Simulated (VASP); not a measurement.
# Y2AlSi2 (P1) in VASP: further runs

Runs on Y2AlSi2. Level: LDA. Tasks: single point.

Everything below comes from runs of VASP 6.6.1. Logs are shortened: lines on timing, memory, paths and dates and some standing lists are left out, and cuts for length are marked.

## 1. The structure

The typed cell holds 20 atoms: a = 8.328 Å, b = 5.910 Å, c = 8.907 Å, α = 90.00°, β = 90.00°, γ = 90.00°.

## 2. Single point, LDA

File INCAR:

```
  PREC = Accurate
  ENCUT = 520
  EDIFF = 1E-6
  ISMEAR = -1
  SIGMA = 0.36
  LREAL = Auto
  LASPH = True
  NELM = 100
  ALGO = Fast
  ISIF = 2
  LWAVE = False
  LCHARG = True
  LELF = True
  LVHAR = True
  NBANDS = 82
```

File KPOINTS:

```
regular mesh
0
Gamma
  2 2 1
```

File POSCAR:

```
Y2AlSi2
1.0
    8.3279720000      0.0000000000      0.0000000000
    0.0000000000      5.9097750000      0.0000000000
    0.0000000000      0.0000000000      8.9068170000
Y Al Si
8 4 8
Direct
    0.2240521462      0.0937260725      0.3020495425
   -0.0576010582      0.6077557944      0.2073580270
    0.6434699828      0.0026058522      0.3123787095
    0.4515745250      0.5369239946      0.2649319055
    0.4398189619      0.6363355627      0.7550845605
    0.2246525325      0.0106941466      0.7793244208
    0.0054394996      0.5858767889      0.7901588188
    0.7925699078      0.1107317960      0.7343813171
   -0.0368156857      0.0176318049      0.0576973794
    0.4421124375     -0.1430172892      0.0379260066
    0.2157668157      0.6230186428      0.4717959289
    0.7431821337      0.5933220808      0.5448635579
    0.3596673956      0.2869483187      0.0164705304
   -0.0619118316      0.3026172739      0.5337147940
    0.7222886917      0.3210782136      0.0658933489
    0.4783637601      0.2747312715      0.5447961937
    0.4368170306      0.8986636547      0.5390253331
    0.1732714759      0.7096378458      0.0411482576
   -0.0080451759      0.9573122496      0.5321991010
    0.7135470676      0.7209580737     -0.0006175045
```

Potentials or basis: VASP PAW LDA potentials, release 64 (Y_sv, Al, Si).

Run with:

```bash
> cat potpaw_LDA.64/Y_sv/POTCAR potpaw_LDA.64/Al/POTCAR potpaw_LDA.64/Si/POTCAR > POTCAR
> mpirun -np 1 vasp_std > vasp.out
```

OUTCAR:

```text
PREC = Accurate
   ENCUT = 520
   EDIFF = 1E-6
   ISMEAR = -1
   LREAL = Auto
   LASPH = True
   NELM = 100
   ISIF = 2

 ion  position               nearest neighbor table
   1  0.224  0.094  0.302-  19 2.93  17 2.99  13 3.01   9 3.11  11 3.17  16 3.21   4 3.25  18 3.28
                            10 3.28  14 3.38  11 3.47   3 3.54   2 3.80   4 3.81   2 3.93   6 4.28
   2  0.942  0.608  0.207-  18 2.50  20 2.74   9 2.77  15 2.80  11 3.28  14 3.42  12 3.43   3 3.54
                            19 3.58   9 3.74   7 3.76   1 3.80   1 3.93   4 4.14   4 4.29
   3  0.643  0.003  0.312-  17 2.72  16 2.96  15 2.97  10 3.09   4 3.21  12 3.29  20 3.30   9 3.50
                            19 3.51   1 3.54   2 3.54   4 3.56  14 3.61   8 4.01
   4  0.452  0.537  0.265-  11 2.74  13 2.77  10 2.77  16 2.94  15 3.14   3 3.21  18 3.22  17 3.25
                             1 3.25  20 3.40  12 3.50   3 3.56   1 3.81   2 4.14   2 4.29
   5  0.440  0.636  0.755-  17 2.47  10 2.84   6 2.86  16 2.86  11 3.14  12 3.15  13 3.18  20 3.19
                            18 3.41   7 3.64   8 4.06   6 4.11   8 4.28
   6  0.225  0.011  0.779-  17 2.85   5 2.86  13 2.90  19 2.95  18 2.96  10 3.07   7 3.11   9 3.30
                            16 3.36  11 3.57  14 3.67   8 3.67   7 3.86   5 4.11   1 4.28
   7  0.005  0.586  0.790-  18 2.74  14 2.89  12 3.09   6 3.11  20 3.17  19 3.18  11 3.34   8 3.36
                             9 3.51   8 3.61   5 3.64  15 3.75   2 3.76   6 3.86
   8  0.793  0.111  0.734-  14 2.44  19 2.61  15 3.26   9 3.26  16 3.26  12 3.34   7 3.36  20 3.36
                            12 3.52   7 3.61  17 3.66   6 3.67   3 4.01   5 4.06   5 4.28
   9  0.963  0.018  0.058-  18 2.53  15 2.69  20 2.77   2 2.77   1 3.11   8 3.26   6 3.30   3 3.50
                             7 3.51   2 3.74
  10  0.442  0.857  0.038-  18 2.40  20 2.42  13 2.64   4 2.77   5 2.84   6 3.07   3 3.09   1 3.28

  11  0.216  0.623  0.472-  17 2.53   4 2.74  19 2.77  14 3.04  16 3.07   5 3.14   1 3.17   2 3.28
                             7 3.34   1 3.47   6 3.57
  12  0.743  0.593  0.545-  14 2.37  16 2.90  19 2.99   7 3.09  17 3.13   5 3.15   3 3.29   8 3.34
                             2 3.43   4 3.50   8 3.52
  13  0.360  0.287  0.016-  10 2.64   4 2.77   6 2.90  18 2.95   1 3.01  15 3.06   5 3.18
  14  0.938  0.303  0.534-  19 2.09  12 2.37   8 2.44   7 2.89  11 3.04   1 3.38   2 3.42   3 3.61
                             6 3.67
  15  0.722  0.321  0.066-  20 2.44   9 2.69   2 2.80   3 2.97  13 3.06   4 3.14   8 3.26   7 3.75

  16  0.478  0.275  0.545-  17 2.25   5 2.86  12 2.90   4 2.94   3 2.96  11 3.07   1 3.21   8 3.26
                             6 3.36
  17  0.437  0.899  0.539-  16 2.25   5 2.47  11 2.53   3 2.72   6 2.85   1 2.99  12 3.13   4 3.25
                             8 3.66
  18  0.173  0.710  0.041-  10 2.40   2 2.50   9 2.53   7 2.74  13 2.95   6 2.96   4 3.22   1 3.28
                             5 3.41
  19  0.992  0.957  0.532-  14 2.09   8 2.61  11 2.77   1 2.93   6 2.95  12 2.99   7 3.18   3 3.51
                             2 3.58
  20  0.714  0.721  0.999-  10 2.42  15 2.44   2 2.74   9 2.77   7 3.17   5 3.19   3 3.30   8 3.36
                             4 3.40

  LATTYP: Found a simple orthorhombic cell.
 ALAT       =     5.9097750000
 B/A-ratio  =     1.4091859673
 C/A-ratio  =     1.5071330127

  Lattice vectors:

 A1 = (   0.0000000000,  -5.9097750000,   0.0000000000)
 A2 = (   8.3279720000,   0.0000000000,   0.0000000000)
 A3 = (   0.0000000000,   0.0000000000,   8.9068170000)

Analysis of symmetry for initial positions (statically):
=====================================================================
 Subroutine PRICEL returns:
 Original cell was already a primitive cell.

 Routine SETGRP: Setting up the symmetry group for a
 simple orthorhombic supercell.

 Subroutine GETGRP returns: Found  1 space group operations
 (whereof  1 operations were pure point group operations)
 out of a pool of  8 trial point group operations.

The static configuration has the point symmetry C_1 .

Analysis of symmetry for dynamics (positions and initial velocities):
=====================================================================
 Subroutine PRICEL returns:
 Original cell was already a primitive cell.

 Routine SETGRP: Setting up the symmetry group for a
 simple orthorhombic supercell.

 Subroutine GETGRP returns: Found  1 space group operations
 (whereof  1 operations were pure point group operations)
 out of a pool of  8 trial point group operations.

The dynamic configuration has the point symmetry C_1 .

 Subroutine INISYM returns: Found  1 space group operations
 (whereof  1 operations are pure point group operations),
[... 62 lines left out ...]

 KPOINTS: regular mesh

Automatic generation of k-mesh.
 Grid dimensions read from file:
 generate k-points for:    2    2    1

 Generating k-lattice:

  Cartesian coordinates                     Fractional coordinates (reciprocal lattice)
     0.060038626  0.000000000  0.000000000     0.500000000  0.000000000  0.000000000
     0.000000000  0.084605590  0.000000000     0.000000000  0.500000000  0.000000000
     0.000000000  0.000000000  0.112273554     0.000000000  0.000000000  1.000000000

  Length of vectors
     0.060038626  0.084605590  0.112273554

  Shift w.r.t. Gamma in fractional coordinates (k-lattice)
     0.000000000  0.000000000  0.000000000

 Subroutine IBZKPT returns following result:
 ===========================================

 Found      4 irreducible k-points:

 Following reciprocal coordinates:
            Coordinates               Weight
  0.000000  0.000000  0.000000      1.000000
  0.500000  0.000000  0.000000      1.000000
  0.000000  0.500000  0.000000      1.000000
  0.500000  0.500000  0.000000      1.000000
   k-points           NKPTS =      4   k-points in BZ     NKDIM =      4   number of bands    NBANDS=     82
   number of dos      NEDOS =    301   number of ions     NIONS =     20
   total plane-waves  NPLWV = 215040
   dimension x,y,z NGX =    64 NGY =   48 NGZ =   70
   dimension x,y,z NGXF=   128 NGYF=   96 NGZF=  140
   ions per type =               8   4   8
   NGX,Y,Z   is equivalent  to a cutoff of  12.78, 13.50, 13.07 a.u.
   NGXF,Y,Z  is equivalent  to a cutoff of  25.55, 27.01, 26.13 a.u.
 SYSTEM =  unknown system
   PREC   = accura    normal or accurate (medium, high low for compatibility)
   ISTART =      0    job   : 0-new  1-cont  2-samecut
   ICHARG =      2    charge: 1-file 2-atom 10-const
   ISPIN  =      1    spin polarized calculation?
   LNONCOLLINEAR =      F non collinear calculations
   LSORBIT =      F    spin-orbit coupling
   LASPH  =      T    aspherical Exc in radial PAW
   ENCUT  =  520.0 eV  38.22 Ry    6.18 a.u.  15.48 10.99 16.56*2*pi/ulx,y,z
   NELM   =    100;   NELMIN=  2; NELMDL= -5     # of ELM steps
   EDIFF  = 0.1E-05   stopping-criterion for ELM
   LREAL  =      T    real-space projection
   EDIFFG = 0.1E-04   stopping-criterion for IOM
   NSW    =      0    number of steps for IOM
   IBRION =     -1    ionic relax: 0-MD 1-quasi-New 2-CG
   NFREE  =      0    steps in history (QN), initial steepest desc. (CG)
   ISIF   =      2    stress and relaxation
   ISYM   =      2    0-nonsym 1-usesym 2-fastsym
   POTIM  = 0.5000    time-step for ionic-motion
   TEBEG  =    0.0;   TEEND  =   0.0 temperature during run
   PSTRESS=    0.0 pullay stress
   NELECT =     132.0000    total number of electrons
   NUPDOWN=      -1.0000    fix difference up-down
   EMIN   =  10.00;   EMAX   =-10.00  energy-range for DOS
   EFERMI =   0.00;   METHOD = LEGACY
   ISMEAR =    -1;   SIGMA  =   0.36  broadening in eV -4-tet -1-fermi 0-gaus
   EFERMI_NEDOS =   21; number of points for ismear=-14 and -15
   IALGO  =     68    algorithm
   IMIX   =      4    mixing-type and parameters
     AMIX     =   0.40;   BMIX     =  1.00
     AMIX_MAG =   1.60;   BMIX_MAG =  1.00
  volume/ion in A,a.u.               =      21.92       147.91
  Fermi-wavevector in a.u.,A,eV,Ry     =   1.097291  2.073580 16.382067  1.204048
  Thomas-Fermi vector in A             =   2.233649
   LORBIT       =      0    0 simple, 1 ext, 2 COOP (PROOUT), +10 PAW based schemes
   GGA     = CA    functional components
   LHFCALC =     F    Hartree Fock is set to
   AEXX    =    0.0000 exact exchange contribution
   IVDW    =     0    specifies the selected vdW correction
   LEPSILON=     F    determine dielectric tensor
   LRPA    =     F    only Hartree local field effects (RPA)
 non-spin polarized calculation
 RMM-DIIS sequential band-by-band and
  energy-cutoff  :      520.00
  volume of cell :      438.36
 maximum number of plane-waves:     11862
 NGX is ok and might be reduce to    64
   NGX = 31   NGY = 21   NGZ = 33

 number of electron     132.0000001 magnetization

 Free energy of the ion-electron system (eV)
  ---------------------------------------------------
  ext. energy  EPLUGINS =         0.00000000
  ---------------------------------------------------
  free energy    TOTEN  =      -125.92608501 eV

  energy without entropy =     -120.88685182  energy(sigma->0) =     -123.40646841

 E-fermi :   5.1658     XC(G=0): -10.1667

 val. band max:        5.1399248292   @ k =   0.5000   0.5000   0.0000
 cond. band min:       5.1789290905   @ k =   0.5000   0.0000   0.0000
 fundamental gap:      0.0390042613
 Fermi energy:         5.1657700197

 k-point     1 :       0.0000    0.0000    0.0000
  band No.  band energies     occupation
      1     -37.0246      2.00000
      2     -37.0002      2.00000
      3     -36.9684      2.00000
      4     -36.8969      2.00000
      5     -36.7427      2.00000
      6     -36.6828      2.00000
[... 313 lines left out ...]
     77       6.8256      0.01970
     78       7.0704      0.01003
 [bands above 78 left out]

------------------------ aborting loop because EDIFF is reached ----------------------------------------

  FORCE on cell =-STRESS in cart. coord.  units (eV):
  Direction    XX          YY          ZZ          XY          YZ          ZX
  --------------------------------------------------------------------------------------
  -------------------------------------------------------------------------------------
  Total       -2.8583089     15.2992905      1.2252407      1.3102587     -6.0355355     -6.7462729
  in kB      -10.4468898     55.9176796      4.4781567      4.7888905    -22.0593981    -24.6570863
  external PRESSURE =      16.6496488 kB  Pullay stress =       0.0000000 kB

 VOLUME and BASIS-vectors are now :
 -----------------------------------------------------------------------------
  energy-cutoff  :      520.00
  volume of cell :      438.36
      direct lattice vectors                 reciprocal lattice vectors
     8.327972000  0.000000000  0.000000000     0.120077253  0.000000000  0.000000000
     0.000000000  5.909775000  0.000000000     0.000000000  0.169211180  0.000000000
     0.000000000  0.000000000  8.906817000     0.000000000  0.000000000  0.112273554

 POSITION                                       TOTAL-FORCE (eV/Angst)
 -----------------------------------------------------------------------------------
      1.86590      0.55390      2.69030        -0.311875     -0.413464      0.072356
      7.84827      3.59170      1.84690        -0.907744     -1.903996      3.539325
      5.35880      0.01540      2.78230         1.965202      1.159015     -0.373636
      3.76070      3.17310      2.35970         1.350183      0.030043      0.020382
      3.66280      3.76060      6.72540         1.374741     -4.154147      2.166027
      1.87090      0.06320      6.94130        -0.445418      2.540225     -0.526202
[... 12 lines left out ...]
      8.26097      5.65750      4.74020         0.784000     -4.373482     -1.050419
      5.94240      4.26070      8.90132         0.107363      0.226697     -0.307327
 -----------------------------------------------------------------------------------
    total drift:                               -0.002363      0.001836     -0.002868

  FREE ENERGIE OF THE ION-ELECTRON SYSTEM (eV)
  ---------------------------------------------------
  free  energy   TOTEN  =      -125.9260850095 eV

  energy  without entropy=     -120.8868518158  energy(sigma->0) =     -123.40646841
```

Wall time 7.7 min (1 thread of AMD EPYC 9R45 (Zen 5), shared host); peak memory 0.42 GiB.

Results:

| Quantity | Value |
| --- | --- |
| Free energy | -125.9261 eV |
| Pressure | 1.7 GPa |
| Largest force | 5.052 eV/Å |
| Band gap on the k mesh | none (metal or under the smearing width) |

Forces in eV/Å, atoms in the order of the input:
```
Y   -0.312 -0.413  0.072
Y   -0.908 -1.904  3.539
Y    1.965  1.159 -0.374
Y    1.350  0.030  0.020
Y    1.375 -4.154  2.166
Y   -0.445  2.540 -0.526
Y   -1.121 -0.316  0.097
Y   -3.706 -1.316  3.094
Al  -0.712  1.172 -0.965
Al  -0.018  2.068  0.076
Al  -1.492 -0.311  1.424
Al  -1.029  0.884 -0.564
Si   0.146 -0.139 -0.251
Si   2.353  3.483 -2.803
Si  -0.561 -0.179 -0.795
Si  -0.197  0.892 -0.234
Si   0.077  0.549 -1.738
Si   2.344  0.102 -0.881
Si   0.784 -4.373 -1.050
Si   0.107  0.227 -0.307
```

Stress tensor (GPa, compression positive):
```
-1.04  0.48 -2.47
 0.48  5.59 -2.21
-2.47 -2.21  0.45
```

Levels at points of the mesh, in eV from the Fermi level:
```csv
k point,band 63,band 64,band 65,band 66,band 67,band 68,band 69,band 70
"(0.00, 0.00, 0.00)",-0.75,-0.37,-0.34,0.05,0.42,0.52,0.77,0.93
"(0.50, 0.00, 0.00)",-0.66,-0.56,-0.45,-0.25,-0.08,0.01,0.41,0.51
"(0.00, 0.50, 0.00)",-0.62,-0.61,-0.33,-0.13,0.03,0.10,0.47,0.57
"(0.50, 0.50, 0.00)",-0.41,-0.30,-0.20,-0.03,0.06,0.34,0.44,0.49
```

Caveat: the k mesh is coarse (spacing up to 0.71 Å⁻¹), so the values aren't converged; forces of over 1 eV/Å show positions far from the minimum, so gaps and moduli don't describe the material at rest.

## 3. Single point, LDA

This run uses another cell than the first one, of 21.52 Å³/atom, 0.982 times its volume.

INCAR: that of step 2 with these lines changed.

```diff
@@ -11,5 +11,4 @@
   LWAVE = False
-  LCHARG = True
-  LELF = True
-  LVHAR = True
+  LCHARG = False
+  GGA = CA
   NBANDS = 82
```

File KPOINTS:

```
Automatic mesh
0
Gamma
  2 2 1
```

File POSCAR:

```
Y2AlSi2
1.0
    8.2768620000      0.0000000000      0.0000000000
    0.0000000000      5.8735070000      0.0000000000
    0.0000000000      0.0000000000      8.8521560000
Y Al Si
8 4 8
Direct
    0.2176791156      0.1003999825      0.3050782205
   -0.0856604834      0.6194936007      0.2037017875
    0.6680792793      0.0056184491      0.3267678518
    0.4548825388      0.5181061332      0.2822589209
    0.4491074033      0.6130068458      0.7508114407
    0.2135471148      0.0269515300      0.7716312275
    0.0237529634      0.5561413309      0.7871076831
    0.7664136481      0.0811099740      0.7323752541
   -0.0460440201      0.0899292365      0.0419106938
    0.4669764942     -0.1340936514      0.0546533522
    0.1967170650      0.6168376066      0.4734665770
    0.7811535338      0.5818499918      0.5304131558
    0.3410833719      0.3429297011      0.0395609838
   -0.0343850121      0.2918528913      0.4656605690
    0.7236558976      0.3382646858      0.0273492695
    0.4407829924      0.2769384628      0.5232284655
    0.4554866325      0.9115678248      0.5271484145
    0.2094030322      0.6850421733      0.0632501280
   -0.0101366919      0.8745030865      0.5202461412
    0.7066929472      0.7422311747     -0.0241071215
```

Potentials or basis: VASP PAW LDA potentials, release 64 (Y_sv, Al, Si).

Run with:

```bash
> cat potpaw_LDA.64/Y_sv/POTCAR potpaw_LDA.64/Al/POTCAR potpaw_LDA.64/Si/POTCAR > POTCAR
> mpirun -np 1 vasp_std > vasp.out
```

It took 8.5 min on 1 thread of AMD EPYC 9R45 (Zen 5), shared host; peak memory 0.41 GiB.

The run converged. Its results:

```
Free energy            : -127.8381 eV
Pressure               : 1.1 GPa
Largest force          : 3.388 eV/Å
Band gap on the k mesh : none (metal or under the smearing width)
```

Forces on the atoms (eV/Å):
```
Y   -0.206 -1.370 -0.678
Y    1.000 -0.812  1.434
Y    2.246  1.527 -1.310
Y    2.308  2.457 -0.337
Y    0.917 -1.908  1.453
Y    0.390  1.190 -0.398
Y   -0.900 -0.370  0.708
Y   -0.728  0.160 -0.356
Al   0.431 -0.497 -0.253
Al  -1.794  2.225  0.128
Al   0.387 -0.830  0.779
Al  -1.777  0.136  0.036
Si  -0.573 -1.979 -2.299
Si   0.176 -0.766  1.022
Si  -1.438  0.261 -0.553
Si   0.120  0.906  1.520
Si  -1.262 -2.157  0.628
Si  -0.354  0.947 -0.776
Si  -0.955  1.393 -0.081
Si   2.014 -0.514 -0.667
```

Stress tensor (GPa, compression positive):
```
 0.23 -0.98 -1.77
-0.98  5.26 -0.32
-1.77 -0.32 -2.11
```

Levels at points of the mesh, in eV from the Fermi level:
```
           k point  band 62  band 63  band 64  band 65  band 66  band 67  band 68  band 69  band 70  band 71
(0.00, 0.00, 0.00)    -0.91    -0.58    -0.41    -0.31    -0.21     0.37     0.67     0.87     0.96     1.05
(0.50, 0.00, 0.00)    -0.80    -0.71    -0.49    -0.44    -0.32     0.02     0.31     0.41     0.62     0.76
(0.00, 0.50, 0.00)    -0.72    -0.55    -0.42    -0.30    -0.14    -0.06     0.05     0.36     0.58     0.68
(0.50, 0.50, 0.00)    -0.62    -0.47    -0.34    -0.18    -0.10     0.06     0.24     0.35     0.44     0.48
```

Caveat: the k mesh is coarse (spacing up to 0.71 Å⁻¹), so the values aren't converged; forces of over 1 eV/Å show positions far from the minimum, so gaps and moduli don't describe the material at rest.
